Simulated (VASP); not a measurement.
# Rb2Pd (Fm-3m) in VASP: single point with r2SCAN+D4

Aim: the single point of Rb2Pd with r2SCAN+D4.

Everything below comes from runs of VASP 6.6.1. Logs are shortened: lines on timing, memory, paths and dates and some standing lists are left out, and cuts for length are marked.

**1. The cell of the first run**

Symmetry: Fm-3m, No. 225, cubic system. The conventional cell has a = 8.246 Å, b = 8.246 Å, c = 8.246 Å, α = 90.00°, β = 90.00°, γ = 90.00°. Within 4.7 Å of Rb (site symmetry -43m) lie 4 Pd at 3.57 Å and 6 Rb at 4.12 Å. Pd (site symmetry m-3m) has 8 Rb at 3.57 Å within 4.7 Å.

**2. Single point, r2SCAN+D4**

Contents of POSCAR:

```
Rb2Pd
1.0
    0.0000000000      4.1232180000      4.1232180000
    4.1232180000      0.0000000000      4.1232180000
    4.1232180000      4.1232180000      0.0000000000
Rb Pd
2 1
Direct
    0.2500000000      0.2500000000      0.2500000000
    0.7500000000      0.7500000000      0.7500000000
    0.0000000000      0.0000000000      0.0000000000
```

Contents of INCAR.step1:

```
SYSTEM = Rb2Pd
ALGO = Normal
EDIFF = 1E-4
ENCUT = 520
GGA = PE
ISMEAR = -1
LASPH = .TRUE.
LCHARG = .FALSE.
LREAL = .FALSE.
LWAVE = .TRUE.
NBANDS = 21
NELM = 100
PREC = Accurate
SIGMA = 0.1
```

Contents of INCAR.step2:

```
SYSTEM = Rb2Pd
ALGO = Normal
EDIFF = 1E-6
ENCUT = 520
ISIF = 2
ISMEAR = -1
ISTART = 1
IVDW = 13
LASPH = .TRUE.
LCHARG = .FALSE.
LMIXTAU = .TRUE.
LREAL = .FALSE.
LWAVE = .FALSE.
METAGGA = R2SCAN
NBANDS = 21
NELM = 100
PREC = Accurate
SIGMA = 0.1
VDW_A1 = 0.51559235
VDW_A2 = 5.77342911
VDW_S6 = 1.0
VDW_S8 = 0.6018749
```

Contents of KPOINTS:

```
k-points
0
G
  5 5 5
  0 0 0
```

Potentials or basis: VASP PAW PBE potentials, release 64 (Rb_sv, Pd).

Run with:

```bash
> cat potpaw_PBE.64/Rb_sv/POTCAR potpaw_PBE.64/Pd/POTCAR > POTCAR
> cp INCAR.step1 INCAR
> mpirun -np 1 vasp_std > vasp.out
> cp INCAR.step2 INCAR
> mpirun -np 1 vasp_std > vasp.out
```

OUTCAR:

```text
SYSTEM = Rb2Pd
   EDIFF = 1E-6
   ENCUT = 520
   ISIF = 2
   ISMEAR = -1
   ISTART = 1
   IVDW = 13
   LASPH = .TRUE.
   LREAL = .FALSE.
   METAGGA = R2SCAN
   NELM = 100
   PREC = Accurate

 ion  position               nearest neighbor table
   1  0.250  0.250  0.250-   3 3.57   3 3.57   3 3.57   3 3.57   2 4.12   2 4.12   2 4.12   2 4.12
                             2 4.12   2 4.12
   2  0.750  0.750  0.750-   3 3.57   3 3.57   3 3.57   3 3.57   1 4.12   1 4.12   1 4.12   1 4.12
                             1 4.12   1 4.12
   3  0.000  0.000  0.000-   2 3.57   2 3.57   2 3.57   1 3.57   2 3.57   1 3.57   1 3.57   1 3.57

  LATTYP: Found a face centered cubic cell.
 ALAT       =     8.2464360000

  Lattice vectors:

 A1 = (   0.0000000000,   4.1232180000,   4.1232180000)
 A2 = (   4.1232180000,   0.0000000000,   4.1232180000)
 A3 = (   4.1232180000,   4.1232180000,   0.0000000000)

Analysis of symmetry for initial positions (statically):
=====================================================================
 Subroutine PRICEL returns:
 Original cell was already a primitive cell.

 Routine SETGRP: Setting up the symmetry group for a
 face centered cubic supercell.

 Subroutine GETGRP returns: Found 48 space group operations
 (whereof 48 operations were pure point group operations)
 out of a pool of 48 trial point group operations.

The static configuration has the point symmetry O_h .

Analysis of symmetry for dynamics (positions and initial velocities):
=====================================================================
 Subroutine PRICEL returns:
 Original cell was already a primitive cell.

 Routine SETGRP: Setting up the symmetry group for a
 face centered cubic supercell.

 Subroutine GETGRP returns: Found 48 space group operations
 (whereof 48 operations were pure point group operations)
 out of a pool of 48 trial point group operations.

The dynamic configuration has the point symmetry O_h .

 Subroutine INISYM returns: Found 48 space group operations
 (whereof 48 operations are pure point group operations),
 and found     1 'primitive' translations

----------------------------------------------------------------------------------------

                                     Primitive cell

  volume of cell :     140.1971

  direct lattice vectors                    reciprocal lattice vectors
     0.000000000  4.123218000  4.123218000    -0.121264507  0.121264507  0.121264507
     4.123218000  0.000000000  4.123218000     0.121264507 -0.121264507  0.121264507
     4.123218000  4.123218000  0.000000000     0.121264507  0.121264507 -0.121264507

  length of vectors
     5.831110816  5.831110816  5.831110816     0.210036288  0.210036288  0.210036288

  position of ions in fractional coordinates (direct lattice)
     0.250000000  0.250000000  0.250000000
     0.750000000  0.750000000  0.750000000
     0.000000000  0.000000000  0.000000000

  ion indices of the primitive-cell ions
   primitive index   ion index
                 1           1
                 2           2
                 3           3

----------------------------------------------------------------------------------------

 KPOINTS: k-points

Automatic generation of k-mesh.
 Grid dimensions read from file:
 generate k-points for:    5    5    5

 Generating k-lattice:

  Cartesian coordinates                     Fractional coordinates (reciprocal lattice)
    -0.024252901  0.024252901  0.024252901     0.200000000  0.000000000  0.000000000
     0.024252901 -0.024252901  0.024252901     0.000000000  0.200000000  0.000000000
     0.024252901  0.024252901 -0.024252901     0.000000000  0.000000000  0.200000000

  Length of vectors
     0.042007258  0.042007258  0.042007258

  Shift w.r.t. Gamma in fractional coordinates (k-lattice)
     0.000000000  0.000000000  0.000000000

 Subroutine IBZKPT returns following result:
 ===========================================

 Found     10 irreducible k-points:

 Following reciprocal coordinates:
            Coordinates               Weight
  0.000000  0.000000  0.000000      1.000000
  0.200000  0.000000  0.000000      8.000000
  0.400000  0.000000  0.000000      8.000000
  0.200000  0.200000  0.000000      6.000000
  0.400000  0.200000  0.000000     24.000000
 -0.400000  0.200000  0.000000     24.000000
 -0.200000  0.200000  0.000000     12.000000
  0.400000  0.400000  0.000000      6.000000
 -0.400000  0.400000  0.000000     12.000000
 -0.400000  0.400000  0.200000     24.000000
   k-points           NKPTS =     10   k-points in BZ     NKDIM =     10   number of bands    NBANDS=     21
   number of dos      NEDOS =    301   number of ions     NIONS =      3
   total plane-waves  NPLWV = 110592
   dimension x,y,z NGX =    48 NGY =   48 NGZ =   48
   dimension x,y,z NGXF=    96 NGYF=   96 NGZF=   96
   ions per type =               2   1
   NGX,Y,Z   is equivalent  to a cutoff of  13.68, 13.68, 13.68 a.u.
   NGXF,Y,Z  is equivalent  to a cutoff of  27.37, 27.37, 27.37 a.u.
 SYSTEM =  Rb2Pd
   PREC   = accura    normal or accurate (medium, high low for compatibility)
   ISTART =      1    job   : 0-new  1-cont  2-samecut
   ICHARG =      0    charge: 1-file 2-atom 10-const
   ISPIN  =      1    spin polarized calculation?
   LNONCOLLINEAR =      F non collinear calculations
   LSORBIT =      F    spin-orbit coupling
   LASPH  =      T    aspherical Exc in radial PAW
   ENCUT  =  520.0 eV  38.22 Ry    6.18 a.u.  10.84 10.84 10.84*2*pi/ulx,y,z
   NELM   =    100;   NELMIN=  2; NELMDL=  0     # of ELM steps
   EDIFF  = 0.1E-05   stopping-criterion for ELM
   LREAL  =      F    real-space projection
   EDIFFG = 0.1E-04   stopping-criterion for IOM
   NSW    =      0    number of steps for IOM
   IBRION =     -1    ionic relax: 0-MD 1-quasi-New 2-CG
   NFREE  =      0    steps in history (QN), initial steepest desc. (CG)
   ISIF   =      2    stress and relaxation
   ISYM   =      2    0-nonsym 1-usesym 2-fastsym
   POTIM  = 0.5000    time-step for ionic-motion
   TEBEG  =    0.0;   TEEND  =   0.0 temperature during run
   PSTRESS=    0.0 pullay stress
   NELECT =      28.0000    total number of electrons
   NUPDOWN=      -1.0000    fix difference up-down
   EMIN   =  10.00;   EMAX   =-10.00  energy-range for DOS
   EFERMI =   0.00;   METHOD = LEGACY
   ISMEAR =    -1;   SIGMA  =   0.10  broadening in eV -4-tet -1-fermi 0-gaus
   EFERMI_NEDOS =   21; number of points for ismear=-14 and -15
   IALGO  =     38    algorithm
   IMIX   =      4    mixing-type and parameters
     AMIX     =   0.40;   BMIX     =  1.00
     AMIX_MAG =   1.60;   BMIX_MAG =  1.00
  volume/ion in A,a.u.               =      46.73       315.37
  Fermi-wavevector in a.u.,A,eV,Ry     =   0.956932  1.808340 12.459119  0.915719
  Thomas-Fermi vector in A             =   2.085905
   LORBIT       =      0    0 simple, 1 ext, 2 COOP (PROOUT), +10 PAW based schemes
   METAGGA = R2SCAN    functional components
   LHFCALC =     F    Hartree Fock is set to
   AEXX    =    0.0000 exact exchange contribution
   IVDW    =    13    specifies the selected vdW correction
   LEPSILON=     F    determine dielectric tensor
   LRPA    =     F    only Hartree local field effects (RPA)
 non-spin polarized calculation
  energy-cutoff  :      520.00
  volume of cell :      140.20
 maximum number of plane-waves:      3792
 NGX is ok and might be reduce to    48
   NGX = 21   NGY = 21   NGZ = 21

 number of electron      27.9999999 magnetization

 Free energy of the ion-electron system (eV)
  ---------------------------------------------------
  ext. energy  EPLUGINS =         0.00000000
  ---------------------------------------------------
  free energy    TOTEN  =       -50.44519376 eV

  energy without entropy =      -50.44395334  energy(sigma->0) =      -50.44457355

 E-fermi :   1.1358     XC(G=0):  -7.3493

 val. band max:        0.5129706995   @ k =  -0.4000   0.4000   0.0000
 cond. band min:       1.7351833422   @ k =   0.4000   0.0000   0.0000
 fundamental gap:      1.2222126427
 Fermi energy:         1.1358190696

 k-point     1 :       0.0000    0.0000    0.0000
  band No.  band energies     occupation
      1     -27.9840      2.00000
      2     -27.9274      2.00000
      3     -11.6476      2.00000
      4     -11.6476      2.00000
      5     -11.6476      2.00000
      6     -11.4040      2.00000
[... 13 lines left out ...]
     20       5.1964      0.00000
     21       8.5467      0.00000

 k-point     2 :       0.2000    0.0000    0.0000
  band No.  band energies     occupation
      1     -27.9784      2.00000
      2     -27.9327      2.00000
      3     -11.6307      2.00000
      4     -11.6264      2.00000
      5     -11.6263      2.00000
      6     -11.4395      2.00000
[... 13 lines left out ...]
     20       6.2225      0.00000
     21       7.1581      0.00000

 k-point     3 :       0.4000    0.0000    0.0000
  band No.  band energies     occupation
      1     -27.9640      2.00000
      2     -27.9466      2.00000
      3     -11.5849      2.00000
      4     -11.5689      2.00000
      5     -11.5689      2.00000
      6     -11.5148      2.00000
[... 13 lines left out ...]
     20       5.7363      0.00000
     21       6.1884      0.00000

 k-point     4 :       0.2000    0.2000    0.0000
  band No.  band energies     occupation
      1     -27.9772      2.00000
      2     -27.9338      2.00000
      3     -11.6624      2.00000
      4     -11.6624      2.00000
      5     -11.5453      2.00000
      6     -11.5288      2.00000
[... 13 lines left out ...]
     20       6.7147      0.00000
     21       6.7323      0.00000

 k-point     5 :       0.4000    0.2000    0.0000
  band No.  band energies     occupation
      1     -27.9676      2.00000
      2     -27.9430      2.00000
      3     -11.6551      2.00000
      4     -11.6497      2.00000
      5     -11.6267      2.00000
      6     -11.4582      2.00000
[... 13 lines left out ...]
     20       6.1049      0.00000
     21       6.7300      0.00000

 k-point     6 :      -0.4000    0.2000    0.0000
  band No.  band energies     occupation
      1     -27.9570      2.00000
      2     -27.9534      2.00000
      3     -11.6825      2.00000
      4     -11.6065      2.00000
      5     -11.5904      2.00000
      6     -11.4826      2.00000
[... 13 lines left out ...]
     20       6.2354      0.00000
     21       6.2490      0.00000

 k-point     7 :      -0.2000    0.2000    0.0000
  band No.  band energies     occupation
      1     -27.9706      2.00000
      2     -27.9401      2.00000
      3     -11.6797      2.00000
      4     -11.5624      2.00000
      5     -11.5556      2.00000
      6     -11.5235      2.00000
[... 13 lines left out ...]
     20       6.3754      0.00000
     21       6.9808      0.00000

 k-point     8 :       0.4000    0.4000    0.0000
  band No.  band energies     occupation
      1     -27.9663      2.00000
      2     -27.9440      2.00000
      3     -11.7207      2.00000
      4     -11.6863      2.00000
      5     -11.6863      2.00000
      6     -11.3780      2.00000
[... 13 lines left out ...]
     20       5.3342      0.00000
     21       6.7564      0.00000

 k-point     9 :      -0.4000    0.4000    0.0000
  band No.  band energies     occupation
      1     -27.9608      2.00000
      2     -27.9493      2.00000
      3     -11.7411      2.00000
      4     -11.6701      2.00000
      5     -11.6640      2.00000
      6     -11.4049      2.00000
[... 13 lines left out ...]
     20       5.7196      0.00000
     21       6.2228      0.00000

 k-point    10 :      -0.4000    0.4000    0.2000
  band No.  band energies     occupation
      1     -27.9598      2.00000
      2     -27.9504      2.00000
      3     -11.7096      2.00000
      4     -11.6982      2.00000
      5     -11.5810      2.00000
      6     -11.4913      2.00000
[... 13 lines left out ...]
     20       5.9063      0.00000
     21       6.1595      0.00000

------------------------ aborting loop because EDIFF is reached ----------------------------------------

  DFT-D4 for vdW energy calculation

  Edisp (eV):   -0.08400

  FORCE on cell =-STRESS in cart. coord.  units (eV):
  Direction    XX          YY          ZZ          XY          YZ          ZX
  --------------------------------------------------------------------------------------
  -------------------------------------------------------------------------------------
  Total      -0.53867    -0.53867    -0.53867     0.00000     0.00000     0.00000
  in kB      -6.15589    -6.15589    -6.15589     0.00000     0.00000     0.00000
  external pressure =       -6.16 kB  Pullay stress =        0.00 kB

 VOLUME and BASIS-vectors are now :
 -----------------------------------------------------------------------------
  energy-cutoff  :      520.00
  volume of cell :      140.20
      direct lattice vectors                 reciprocal lattice vectors
     0.000000000  4.123218000  4.123218000    -0.121264507  0.121264507  0.121264507
     4.123218000  0.000000000  4.123218000     0.121264507 -0.121264507  0.121264507
     4.123218000  4.123218000  0.000000000     0.121264507  0.121264507 -0.121264507

 POSITION                                       TOTAL-FORCE (eV/Angst)
 -----------------------------------------------------------------------------------
      2.06161      2.06161      2.06161        -0.000000     -0.000000      0.000000
      6.18483      6.18483      6.18483         0.000000      0.000000     -0.000000
      0.00000      0.00000      0.00000        -0.000000     -0.000000     -0.000000
 -----------------------------------------------------------------------------------
    total drift:                               -0.000000     -0.000000     -0.000000

  FREE ENERGIE OF THE ION-ELECTRON SYSTEM (eV)
  ---------------------------------------------------
  free  energy   TOTEN  =       -50.5291916152 eV

  energy  without entropy=      -50.5279511878  energy(sigma->0) =      -50.52857140
```

Run time: 4.4 min. Hardware: 1 thread of AMD EPYC 7R13, shared host; peak memory 0.33 GiB.

Results:

| Property | Result |
| --- | --- |
| Free energy | -50.5292 eV |
| Pressure | -0.6 GPa |
| Band gap on the k mesh | 1.22 eV (least direct gap 1.48 eV) |
| Dispersion energy per atom | -0.028 eV |

Levels at points of the mesh, in eV from the valence-band top:
| k point | band 12 | band 13 | band 14 | band 15 | band 16 | band 17 |
| --- | --- | --- | --- | --- | --- | --- |
| (0.00, 0.00, 0.00) | -0.50 | -0.50 | -0.50 | 2.70 | 2.70 | 2.70 |

Caveat: the PAW data sets were made with another functional, which shifts forces and pressure a little; an odd mesh through Γ misses points on the zone boundary, where band edges can lie.
